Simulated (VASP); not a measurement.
# TiSb2 (I4/mcm) in VASP: further runs

TiSb2 is run at these levels: PBEsol; tasks: relaxation of shape and atoms at fixed volume, single point, relaxation of cell and atoms.

Program: VASP 6.6.1. These are calculated values, not measurements. Logs are shortened: lines on timing, memory, paths and dates and some standing lists are left out, and cuts for length are marked.

## 1. The cell of the first run

It takes space group I4/mcm (No. 140, tetragonal). Conventional cell: a = 6.756 Å, b = 6.756 Å, c = 5.843 Å, α = 90.00°, β = 90.00°, γ = 90.00°. Within 3.8 Å of Ti (site symmetry 422) lie 2 Ti at 2.92 Å and 8 Sb at 2.95 Å. Within 3.8 Å of Sb (site symmetry m2m) lie 11 Sb at 2.92 to 3.62 Å and 4 Ti at 2.95 Å.

## 2. Relaxation of shape and atoms at fixed volume, PBEsol (22.22 Å³/atom)

File INCAR:

```
PREC = Accurate
ENCUT = 600
EDIFF = 1E-7
ISMEAR = 0
SIGMA = 0.1
LREAL = False
LASPH = True
NELM = 100
ALGO = Normal
ISIF = 4
LWAVE = False
LCHARG = False
GGA = PS
IBRION = 2
NSW = 50
EDIFFG = -0.01
```

File KPOINTS:

```
Automatic mesh
0
Gamma
  8 8 8
```

File POSCAR:

```
TiSb2
1.0
   -3.3778086900      3.3778086900      2.9213050323
    3.3778086900     -3.3778086900      2.9213050323
    3.3778086900      3.3778086900     -2.9213050323
Ti Sb
2 4
Direct
    0.2500000000      0.2500000000      0.0000000000
    0.7500000000      0.7500000000      0.0000000000
    0.6528671728      0.1528671728      0.8057343456
    0.1528671728      0.3471328272      0.5000000000
    0.3471328272      0.8471328272      0.1942656544
    0.8471328272      0.6528671728      0.5000000000
```

Potentials or basis: VASP PAW PBE potentials, release 64 (Ti_sv, Sb).

Launch:

```sh
cat potpaw_PBE.64/Ti_sv/POTCAR potpaw_PBE.64/Sb/POTCAR > POTCAR
mpirun -np 1 vasp_std > vasp.out
```

OUTCAR:

```text
PREC = Accurate
   ENCUT = 600
   EDIFF = 1E-7
   ISMEAR = 0
   LREAL = False
   LASPH = True
   NELM = 100
   ISIF = 4
   GGA = PS
   IBRION = 2
   NSW = 50
   EDIFFG = -0.01

 ion  position               nearest neighbor table
   1  0.250  0.250  0.000-   6 2.95   5 2.95   3 2.95   4 2.95   5 2.95   4 2.95   6 2.95   3 2.95

   2  0.750  0.750  0.000-   5 2.95   4 2.95   3 2.95   5 2.95   6 2.95   6 2.95   3 2.95   4 2.95

   3  0.653  0.153  0.806-   5 2.92   2 2.95   1 2.95   2 2.95   1 2.95   5 3.46   5 3.46   6 3.58
                             4 3.58   4 3.58   6 3.58   6 3.62   4 3.62   4 3.62   6 3.62
   4  0.153  0.347  0.500-   6 2.92   1 2.95   2 2.95   1 2.95   2 2.95   6 3.46   6 3.46   3 3.58
                             5 3.58   3 3.58   5 3.58   5 3.62   5 3.62   3 3.62   3 3.62
   5  0.347  0.847  0.194-   3 2.92   1 2.95   2 2.95   1 2.95   2 2.95   3 3.46   3 3.46   4 3.58
                             6 3.58   6 3.58   4 3.58   4 3.62   6 3.62   6 3.62   4 3.62
   6  0.847  0.653  0.500-   4 2.92   2 2.95   1 2.95   2 2.95   1 2.95   4 3.46   4 3.46   3 3.58
                             5 3.58   3 3.58   5 3.58   5 3.62   5 3.62   3 3.62   3 3.62

  LATTYP: Found a body centered tetragonal cell.
 ALAT       =     6.7556173800
 C/A-ratio  =     0.8648521276

  Lattice vectors:

 A1 = (  -3.3778086900,   3.3778086900,   2.9213050323)
 A2 = (   3.3778086900,  -3.3778086900,   2.9213050323)
 A3 = (   3.3778086900,   3.3778086900,  -2.9213050323)

Analysis of symmetry for initial positions (statically):
=====================================================================
 Subroutine PRICEL returns:
 Original cell was already a primitive cell.

 Routine SETGRP: Setting up the symmetry group for a
 body centered tetragonal supercell.

 Subroutine GETGRP returns: Found 16 space group operations
 (whereof  8 operations were pure point group operations)
 out of a pool of 16 trial point group operations.

The static configuration has the point symmetry C_4h.
 The point group associated with its full space group is D_4h.

Analysis of symmetry for dynamics (positions and initial velocities):
=====================================================================
 Subroutine PRICEL returns:
 Original cell was already a primitive cell.

 Routine SETGRP: Setting up the symmetry group for a
 body centered tetragonal supercell.

[... 180 lines left out ...]
    -3.377808690  3.377808690  2.921305032     0.000000000  0.148024961  0.171156382
     3.377808690 -3.377808690  2.921305032     0.148024961  0.000000000  0.171156382
     3.377808690  3.377808690 -2.921305032     0.148024961  0.148024961  0.000000000

 POSITION                                       TOTAL-FORCE (eV/Angst)
 -----------------------------------------------------------------------------------
      0.00000      0.00000      1.46065         0.000000      0.000000      0.000000
      0.00000      0.00000      4.38196         0.000000      0.000000      0.000000
      1.03271      4.41052      0.00000        -0.008293     -0.008293      0.000000
      2.34510      1.03271      0.00000         0.008293     -0.008293     -0.000000
      2.34510     -1.03271      2.92131         0.008293      0.008293      0.000000
      1.03271      2.34510      2.92131        -0.008293      0.008293      0.000000
 -----------------------------------------------------------------------------------
    total drift:                               -0.000000      0.000000     -0.000000

  FREE ENERGIE OF THE ION-ELECTRON SYSTEM (eV)
  ---------------------------------------------------
  free  energy   TOTEN  =       -37.6202009794 eV

  energy  without entropy=      -37.6123156349  energy(sigma->0) =      -37.61625831

--------------------------------------- Ionic step        2  -------------------------------------------

 number of electron      43.9999997 magnetization

 Free energy of the ion-electron system (eV)
  ---------------------------------------------------
  ext. energy  EPLUGINS =         0.00000000
  ---------------------------------------------------
  free energy    TOTEN  =       -37.62033150 eV

  energy without entropy =      -37.61251514  energy(sigma->0) =      -37.61642332

 E-fermi :   9.1511     XC(G=0): -10.9232

 val. band max:        9.1394546551   @ k =  -0.2500  -0.3750   0.2500
 cond. band min:       9.1574734219   @ k =   0.3750   0.2500   0.1250
 fundamental gap:      0.0180187669
 Fermi energy:         9.1511253044

 k-point     1 :       0.0000    0.0000    0.0000
  band No.  band energies     occupation
      1     -47.7155      2.00000
      2     -47.6763      2.00000
      3     -24.1905      2.00000
      4     -24.1311      2.00000
      5     -24.1311      2.00000
      6     -24.0916      2.00000
[... 685 lines left out ...]
     25      10.4939      0.00000
     26      10.4939      0.00000

 [... further k-points ...]

------------------------ aborting loop because EDIFF is reached ----------------------------------------

  FORCE on cell =-STRESS in cart. coord.  units (eV):
  Direction    XX          YY          ZZ          XY          YZ          ZX
  --------------------------------------------------------------------------------------
  -------------------------------------------------------------------------------------
  Total       -4.1706553     -4.1706553     -4.0960643      0.0000000     -0.0000000      0.0000000
  in kB      -50.1196336    -50.1196336    -49.2232576      0.0000000     -0.0000000      0.0000000
  external PRESSURE =     -49.8208416 kB  Pullay stress =       0.0000000 kB

 VOLUME and BASIS-vectors are now :
 -----------------------------------------------------------------------------
  energy-cutoff  :      600.00
  volume of cell :      133.32
      direct lattice vectors                 reciprocal lattice vectors
    -3.376292001  3.376292001  2.923930223     0.000000000  0.148091456  0.171002713
     3.376292001 -3.376292001  2.923930223     0.148091456  0.000000000  0.171002713
     3.376292001  3.376292001 -2.923930223     0.148091456  0.148091456  0.000000000

 POSITION                                       TOTAL-FORCE (eV/Angst)
 -----------------------------------------------------------------------------------
      0.00000      0.00000      1.46197         0.000000     -0.000000      0.000000
      0.00000      0.00000      4.38590         0.000000     -0.000000      0.000000
      1.03185      4.40814      0.00000        -0.003322     -0.003322     -0.000000
      2.34444      1.03185      0.00000         0.003322     -0.003322     -0.000000
      2.34444     -1.03185      2.92393         0.003322      0.003322      0.000000
      1.03185      2.34444      2.92393        -0.003322      0.003322      0.000000
 -----------------------------------------------------------------------------------
    total drift:                               -0.000000     -0.000000     -0.000000

  FREE ENERGIE OF THE ION-ELECTRON SYSTEM (eV)
  ---------------------------------------------------
  free  energy   TOTEN  =       -37.6203315045 eV

  energy  without entropy=      -37.6125151407  energy(sigma->0) =      -37.61642332

 reached required accuracy - stopping structural energy minimisation
```

CONTCAR:

```text
TiSb2
   1.00000000000000
    -3.3762920012286215    3.3762920012286215    2.9239302233169844
     3.3762920012286215   -3.3762920012286215    2.9239302233169844
     3.3762920012286215    3.3762920012286215   -2.9239302233169844
  Ti              Sb
     2     4
Direct
     0.2500000000000000    0.2500000000000000    0.0000000000000000
     0.7500000000000000    0.7500000000000000    0.0000000000000000
     0.6528079550689099    0.1528079550689098    0.8056159101378196
     0.1528079550689098    0.3471920449310902    0.5000000000000000
     0.3471920449310902    0.8471920449310901    0.1943840898621803
     0.8471920449310901    0.6528079550689099    0.5000000000000000

  0.00000000E+00  0.00000000E+00  0.00000000E+00
  0.00000000E+00  0.00000000E+00  0.00000000E+00
  0.00000000E+00  0.00000000E+00  0.00000000E+00
  0.00000000E+00  0.00000000E+00  0.00000000E+00
  0.00000000E+00  0.00000000E+00  0.00000000E+00
  0.00000000E+00  0.00000000E+00  0.00000000E+00
```

Wall time 3.1 min (1 thread of Intel Xeon 6975P-C (Granite Rapids), shared host); peak memory 0.46 GiB.

Results:

```yaml
Free_energy: -37.6203 eV
Energy_gained_by_relaxing: 0.0 meV/atom
Ionic_steps: 2
Pressure_after_relaxing: -5.0 GPa
Largest_force_after_relaxing: 0.005 eV/Å
Band_gap_on_the_k_mesh: zero (bands 22 and 23 overlap by 0.55 eV)
```

Forces in eV/Å, atoms in the order of the input:
```
Ti   0.000  0.000  0.000
Ti   0.000  0.000  0.000
Sb  -0.003 -0.003  0.000
Sb   0.003 -0.003  0.000
Sb   0.003  0.003  0.000
Sb  -0.003  0.003  0.000
```

Stress tensor (GPa, compression positive):
```
-5.01  0.00  0.00
 0.00 -5.01  0.00
 0.00  0.00 -4.92
```

The path:
```tsv
step	energy change (eV)	largest force (eV/Å)	pressure (GPa)	volume (Å³)
1	0.0000	0.0117	-4.99	133.32
2	-0.0001	0.0047	-4.98	133.32
```

Final structure:
```
Ti Sb
1.0
    -3.37629    3.37629    2.92393
     3.37629   -3.37629    2.92393
     3.37629    3.37629   -2.92393
Ti Sb
2 4
Direct
  0.25000 0.25000 0.00000
  0.75000 0.75000 0.00000
  0.65281 0.15281 0.80562
  0.15281 0.34719 0.50000
  0.34719 0.84719 0.19438
  0.84719 0.65281 0.50000
```

Caveat: the PAW data sets were made with another functional, which shifts forces and pressure a little; spin-orbit coupling is left out, which moves the levels of the heavy elements.

(Continued in part 2 of 2.)
